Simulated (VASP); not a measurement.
# NbW (P-6m2) in VASP: further runs

Runs on NbW. Level: PBE. Tasks: single point.

Program: VASP 6.6.1. These are calculated values, not measurements. Logs are shortened: lines on timing, memory, paths and dates and some standing lists are left out, and cuts for length are marked.

**1. The cell of the first run**

The structure is hexagonal, space group P-6m2 (No. 187). The conventional cell has a = 2.743 Å, b = 2.743 Å, c = 3.912 Å, α = 90.00°, β = 90.00°, γ = 120.00°. Within 3.3 Å of Nb (site symmetry -6m2) lie 6 W at 2.52 Å and 6 Nb at 2.74 Å. W (site symmetry -6m2) has 6 Nb at 2.52 Å and 6 W at 2.74 Å within 3.3 Å.

**2. Single point, PBE (12.75 Å³/atom)**

File INCAR:

```
SYSTEM = NbW
PREC     = Accurate       ! precision mode
ENCUT    = 500            ! plane-wave cutoff, eV
EDIFF    = 1E-6           ! SCF threshold, eV
ISMEAR   = -1             ! smearing method
SIGMA    = 0.05           ! smearing width, eV
LREAL    = .FALSE.        ! projectors in reciprocal space
LASPH    = .TRUE.         ! aspherical terms in the spheres
NELM     = 120            ! most SCF steps
ALGO     = Normal         ! electronic algorithm
ISIF     = 2              ! what is computed and relaxed
LWAVE    = .FALSE.        ! write WAVECAR
LCHARG   = .FALSE.        ! write CHGCAR
GGA      = PE             ! functional
NBANDS   = 20             ! bands
GGA_COMPAT= .FALSE.
```

File KPOINTS:

```
Automatic mesh
0
G
  11 11 7
  0 0 0
```

File POSCAR:

```
NbW
1.0
    2.7434781390      0.0000000000      0.0000000000
   -1.3717390646      2.3759217577      0.0000000000
    0.0000000000      0.0000000000      3.9117623999
Nb W
1 1
Direct
    0.3333333300      0.6666666700      0.0000000000
    0.6666666700      0.3333333300      0.5000000000
```

Potentials or basis: VASP PAW PBE potentials, release 64 (Nb_sv, W_sv).

Started as:

```bash
$ cat potpaw_PBE.64/Nb_sv/POTCAR potpaw_PBE.64/W_sv/POTCAR > POTCAR
$ mpirun -np 1 vasp_std > vasp.out
```

OUTCAR:

```text
SYSTEM = NbW
   PREC = Accurate
   ENCUT = 500
   EDIFF = 1E-6
   ISMEAR = -1
   LREAL = .FALSE.
   LASPH = .TRUE.
   NELM = 120
   ISIF = 2
   GGA = PE

 ion  position               nearest neighbor table
   1  0.333  0.667  0.000-   2 2.52   2 2.52   2 2.52   2 2.52   2 2.52   2 2.52
   2  0.667  0.333  0.500-   1 2.52   1 2.52   1 2.52   1 2.52   1 2.52   1 2.52

  LATTYP: Found a hexagonal cell.
 ALAT       =     2.7434781390
 C/A-ratio  =     1.4258405578

  Lattice vectors:

 A1 = (   2.7434781390,   0.0000000000,   0.0000000000)
 A2 = (  -1.3717390646,   2.3759217577,   0.0000000000)
 A3 = (   0.0000000000,   0.0000000000,   3.9117623999)

Analysis of symmetry for initial positions (statically):
=====================================================================
 Subroutine PRICEL returns:
 Original cell was already a primitive cell.

 Routine SETGRP: Setting up the symmetry group for a
 hexagonal supercell.

 Subroutine GETGRP returns: Found 12 space group operations
 (whereof 12 operations were pure point group operations)
 out of a pool of 24 trial point group operations.

The static configuration has the point symmetry D_3h.

Analysis of symmetry for dynamics (positions and initial velocities):
=====================================================================
 Subroutine PRICEL returns:
 Original cell was already a primitive cell.

 Routine SETGRP: Setting up the symmetry group for a
 hexagonal supercell.

 Subroutine GETGRP returns: Found 12 space group operations
 (whereof 12 operations were pure point group operations)
 out of a pool of 24 trial point group operations.

The dynamic configuration has the point symmetry D_3h.

 Subroutine INISYM returns: Found 12 space group operations
 (whereof 12 operations are pure point group operations),
 and found     1 'primitive' translations

----------------------------------------------------------------------------------------

                                     Primitive cell

  volume of cell :      25.4980

  direct lattice vectors                    reciprocal lattice vectors
     2.743478139  0.000000000  0.000000000     0.364500809  0.210444640  0.000000000
    -1.371739065  2.375921758  0.000000000     0.000000000  0.420889281  0.000000000
     0.000000000  0.000000000  3.911762400     0.000000000  0.000000000  0.255639248

  length of vectors
     2.743478139  2.743478132  3.911762400     0.420889280  0.420889281  0.255639248

  position of ions in fractional coordinates (direct lattice)
     0.333333330  0.666666670  0.000000000
     0.666666670  0.333333330  0.500000000

  ion indices of the primitive-cell ions
   primitive index   ion index
                 1           1
                 2           2

----------------------------------------------------------------------------------------

 KPOINTS: Automatic mesh

Automatic generation of k-mesh.
 Grid dimensions read from file:
 generate k-points for:   11   11    7

 Generating k-lattice:

  Cartesian coordinates                     Fractional coordinates (reciprocal lattice)
     0.033136437  0.019131331  0.000000000     0.090909091  0.000000000  0.000000000
     0.000000000  0.038262662  0.000000000     0.000000000  0.090909091  0.000000000
     0.000000000  0.000000000  0.036519893     0.000000000  0.000000000  0.142857143

  Length of vectors
     0.038262662  0.038262662  0.036519893

  Shift w.r.t. Gamma in fractional coordinates (k-lattice)
     0.000000000  0.000000000  0.000000000

 Subroutine IBZKPT returns following result:
 ===========================================

 Found     64 irreducible k-points:

 Following reciprocal coordinates:
            Coordinates               Weight
  0.000000  0.000000  0.000000      1.000000
  0.090909  0.000000  0.000000      6.000000
  0.181818  0.000000  0.000000      6.000000
  0.272727  0.000000  0.000000      6.000000
  0.363636  0.000000  0.000000      6.000000
  0.454545  0.000000  0.000000      6.000000
[... 16 lines left out ...]
  0.090909  0.090909  0.142857     12.000000
  0.181818  0.090909  0.142857     24.000000
 [... further k-points ...]
   k-points           NKPTS =     64   k-points in BZ     NKDIM =     64   number of bands    NBANDS=     20
   number of dos      NEDOS =    301   number of ions     NIONS =      2
   total plane-waves  NPLWV =  12000
   dimension x,y,z NGX =    20 NGY =   20 NGZ =   30
   dimension x,y,z NGXF=    40 NGYF=   40 NGZF=   60
   ions per type =               1   1
   NGX,Y,Z   is equivalent  to a cutoff of  12.12, 12.12, 12.75 a.u.
   NGXF,Y,Z  is equivalent  to a cutoff of  24.24, 24.24, 25.50 a.u.
 SYSTEM =  NbW
   PREC   = accura    normal or accurate (medium, high low for compatibility)
   ISTART =      0    job   : 0-new  1-cont  2-samecut
   ICHARG =      2    charge: 1-file 2-atom 10-const
   ISPIN  =      1    spin polarized calculation?
   LNONCOLLINEAR =      F non collinear calculations
   LSORBIT =      F    spin-orbit coupling
   LASPH  =      T    aspherical Exc in radial PAW
   ENCUT  =  500.0 eV  36.75 Ry    6.06 a.u.   5.00  5.00  7.13*2*pi/ulx,y,z
   NELM   =    120;   NELMIN=  2; NELMDL= -5     # of ELM steps
   EDIFF  = 0.1E-05   stopping-criterion for ELM
   LREAL  =      F    real-space projection
   EDIFFG = 0.1E-04   stopping-criterion for IOM
   NSW    =      0    number of steps for IOM
   IBRION =     -1    ionic relax: 0-MD 1-quasi-New 2-CG
   NFREE  =      0    steps in history (QN), initial steepest desc. (CG)
   ISIF   =      2    stress and relaxation
   ISYM   =      2    0-nonsym 1-usesym 2-fastsym
   POTIM  = 0.5000    time-step for ionic-motion
   TEBEG  =    0.0;   TEEND  =   0.0 temperature during run
   PSTRESS=    0.0 pullay stress
   NELECT =      27.0000    total number of electrons
   NUPDOWN=      -1.0000    fix difference up-down
   EMIN   =  10.00;   EMAX   =-10.00  energy-range for DOS
   EFERMI =   0.00;   METHOD = LEGACY
   ISMEAR =    -1;   SIGMA  =   0.05  broadening in eV -4-tet -1-fermi 0-gaus
   EFERMI_NEDOS =   21; number of points for ismear=-14 and -15
   IALGO  =     38    algorithm
   IMIX   =      4    mixing-type and parameters
     AMIX     =   0.40;   BMIX     =  1.00
     AMIX_MAG =   1.60;   BMIX_MAG =  1.00
  volume/ion in A,a.u.               =      12.75        86.03
  Fermi-wavevector in a.u.,A,eV,Ry     =   1.668633  3.153258 37.883173  2.784335
  Thomas-Fermi vector in A             =   2.754446
   LORBIT       =      0    0 simple, 1 ext, 2 COOP (PROOUT), +10 PAW based schemes
   GGA     = PE    functional components
   LHFCALC =     F    Hartree Fock is set to
   AEXX    =    0.0000 exact exchange contribution
   IVDW    =     0    specifies the selected vdW correction
   LEPSILON=     F    determine dielectric tensor
   LRPA    =     F    only Hartree local field effects (RPA)
 non-spin polarized calculation
  energy-cutoff  :      500.00
  volume of cell :       25.50
 maximum number of plane-waves:       660
 NGX is ok and might be reduce to    20
   NGX =  9   NGY =  9   NGZ = 15

 number of electron      27.0000003 magnetization

 Free energy of the ion-electron system (eV)
  ---------------------------------------------------
  ext. energy  EPLUGINS =         0.00000000
  ---------------------------------------------------
  free energy    TOTEN  =       -19.25109378 eV

  energy without entropy =      -19.24069863  energy(sigma->0) =      -19.24589620

 E-fermi :  15.7142     XC(G=0): -14.6250

 val. band max:       15.7022645835   @ k =   0.2727   0.0909   0.1429
 cond. band min:      15.7362540777   @ k =   0.2727   0.2727   0.2857
 fundamental gap:      0.0339894942
 Fermi energy:        15.7142210036

 k-point     1 :       0.0000    0.0000    0.0000
  band No.  band energies     occupation
      1     -57.3906      2.00000
      2     -38.4301      2.00000
      3     -22.3573      2.00000
      4     -21.1942      2.00000
      5     -21.1942      2.00000
      6     -14.2653      2.00000
[... 12 lines left out ...]
     19      21.3717      0.00000
     20      21.3717      0.00000

 k-point     2 :       0.0909    0.0000    0.0000
  band No.  band energies     occupation
      1     -57.3805      2.00000
      2     -38.4037      2.00000
      3     -22.3207      2.00000
      4     -21.3088      2.00000
      5     -21.2222      2.00000
      6     -14.2843      2.00000
[... 12 lines left out ...]
     19      21.7534      0.00000
     20      23.8233      0.00000

 k-point     3 :       0.1818    0.0000    0.0000
  band No.  band energies     occupation
      1     -57.3530      2.00000
      2     -38.3319      2.00000
      3     -22.2209      2.00000
      4     -21.6088      2.00000
      5     -21.2966      2.00000
      6     -14.3365      2.00000
[... 12 lines left out ...]
     19      22.5944      0.00000
     20      26.8897      0.00000

 k-point     4 :       0.2727    0.0000    0.0000
  band No.  band energies     occupation
      1     -57.3170      2.00000
      2     -38.2363      2.00000
      3     -22.0863      2.00000
      4     -21.9863      2.00000
      5     -21.3925      2.00000
      6     -14.8148      2.00000
[... 12 lines left out ...]
     19      23.4473      0.00000
     20      29.8408      0.00000

 k-point     5 :       0.3636    0.0000    0.0000
  band No.  band energies     occupation
      1     -57.2837      2.00000
      2     -38.1467      2.00000
      3     -22.3194      2.00000
      4     -21.9584      2.00000
      5     -21.4790      2.00000
      6     -15.3186      2.00000
[... 12 lines left out ...]
     19      24.0672      0.00000
     20      30.0745      0.00000
[... 353 lines left out ...]
      6     -15.2920      2.00000
[... 12 lines left out ...]
     19      23.6895      0.00000
     20      28.7038      0.00000

 k-point    22 :       0.4545    0.0000    0.1429
  band No.  band energies     occupation
      1     -57.2636      2.00000
      2     -38.0919      2.00000
      3     -22.5416      2.00000
      4     -21.8974      2.00000
      5     -21.5245      2.00000
      6     -15.5648      2.00000
[... 12 lines left out ...]
     19      23.7020      0.00000
     20      26.7513      0.00000

 k-point    23 :       0.0909    0.0909    0.1429
  band No.  band energies     occupation
      1     -57.3613      2.00000
      2     -38.3607      2.00000
      3     -22.2013      2.00000
      4     -21.5103      2.00000
      5     -21.2780      2.00000
      6     -14.4329      2.00000
[... 12 lines left out ...]
     19      22.5625      0.00000
     20      25.2730      0.00000

 k-point    24 :       0.1818    0.0909    0.1429
  band No.  band energies     occupation
      1     -57.3296      2.00000
      2     -38.2748      2.00000
      3     -22.1170      2.00000
      4     -21.8272      2.00000
      5     -21.3807      2.00000
      6     -14.6172      2.00000
[... 12 lines left out ...]
     19      23.1527      0.00000
     20      27.5577      0.00000

 [... further k-points ...]

------------------------ aborting loop because EDIFF is reached ----------------------------------------

  FORCE on cell =-STRESS in cart. coord.  units (eV):
  Direction    XX          YY          ZZ          XY          YZ          ZX
  --------------------------------------------------------------------------------------
  -------------------------------------------------------------------------------------
  Total       18.4145848     18.4145847     21.6635434      0.0000000     -0.0000000     -0.0000000
  in kB     1157.0880438   1157.0880386   1361.2377014      0.0000024     -0.0000000     -0.0000000
  external PRESSURE =    1225.1379279 kB  Pullay stress =       0.0000000 kB

 VOLUME and BASIS-vectors are now :
 -----------------------------------------------------------------------------
  energy-cutoff  :      500.00
  volume of cell :       25.50
      direct lattice vectors                 reciprocal lattice vectors
     2.743478139  0.000000000  0.000000000     0.364500809  0.210444640  0.000000000
    -1.371739065  2.375921758  0.000000000     0.000000000  0.420889281  0.000000000
     0.000000000  0.000000000  3.911762400     0.000000000  0.000000000  0.255639248

 POSITION                                       TOTAL-FORCE (eV/Angst)
 -----------------------------------------------------------------------------------
     -0.00000      1.58395      0.00000        -0.000000      0.000000      0.000000
      1.37174      0.79197      1.95588         0.000000     -0.000000      0.000000
 -----------------------------------------------------------------------------------
    total drift:                                0.000012     -0.000007     -0.000000

  FREE ENERGIE OF THE ION-ELECTRON SYSTEM (eV)
  ---------------------------------------------------
  free  energy   TOTEN  =       -19.2510937773 eV

  energy  without entropy=      -19.2406986325  energy(sigma->0) =      -19.24589620
```

Wall time 26 s (1 thread of Intel Xeon 8481C, shared host); peak memory 0.16 GiB.

What came out:

| Property | Result |
| --- | --- |
| Free energy | -19.2511 eV |
| Pressure | 122.5 GPa |
| Band gap on the k mesh | zero (an odd number of electrons rules out a gap without spin polarisation) |

Stress tensor (GPa, compression positive):
```
115.71   0.00   0.00
  0.00 115.71   0.00
  0.00   0.00 136.12
```

Caveat: the stress differs along the axes, from 116 to 136 GPa; spin-orbit coupling is left out, which moves the levels of the heavy elements.

**3. Single point, PBE (14.11 Å³/atom)**

This run uses another cell than the first one, of 14.11 Å³/atom.

File INCAR:

```
ALGO = Normal ; EDIFF = 1E-6
ENCUT = 500 ; GGA = PE
GGA_COMPAT = False ; ISIF = 2
ISMEAR = -1 ; LASPH = True
LCHARG = False ; LREAL = False
LWAVE = False ; NBANDS = 20
NELM = 120 ; PREC = Accurate
SIGMA = 0.05
```

File KPOINTS:

```
k-points
0
Gamma
  11 11 7
```

File POSCAR:

```
NbW
1.0
    2.8375051984      0.0000000000      0.0000000000
   -1.4187525941      2.4573515795      0.0000000000
    0.0000000000      0.0000000000      4.0458299946
Nb W
1 1
Direct
    0.3333333300      0.6666666700      0.0000000000
    0.6666666700      0.3333333300      0.5000000000
```

Potentials or basis: VASP PAW PBE potentials, release 64 (Nb_sv, W_sv).

Started as:

```bash
$ cat potpaw_PBE.64/Nb_sv/POTCAR potpaw_PBE.64/W_sv/POTCAR > POTCAR
$ mpirun -np 1 vasp_std > vasp.out
```

Wall time 28 s (1 thread of Intel Xeon 8481C, shared host); peak memory 0.17 GiB.

The run converged. Its results:

```yaml
Free_energy: -20.8410 eV
Pressure: 68.6 GPa
Band_gap_on_the_k_mesh: zero (an odd number of electrons rules out a gap without spin polarisation)
```

Stress tensor (GPa, compression positive):
```
64.99  0.00  0.00
 0.00 64.99  0.00
 0.00  0.00 75.82
```

Levels at points of the mesh, in eV from the Fermi level:
```tsv
k point	band 10	band 11	band 12	band 13	band 14	band 15	band 16	band 17
(0.00, 0.00, 0.00)	-5.75	-0.92	-0.92	0.45	0.45	0.76	0.76	1.33
```

Caveat: the stress differs along the axes, from 65 to 76 GPa; spin-orbit coupling is left out, which moves the levels of the heavy elements.

The gap in the log of VASP goes by the Fermi energy; the results here count the filled bands.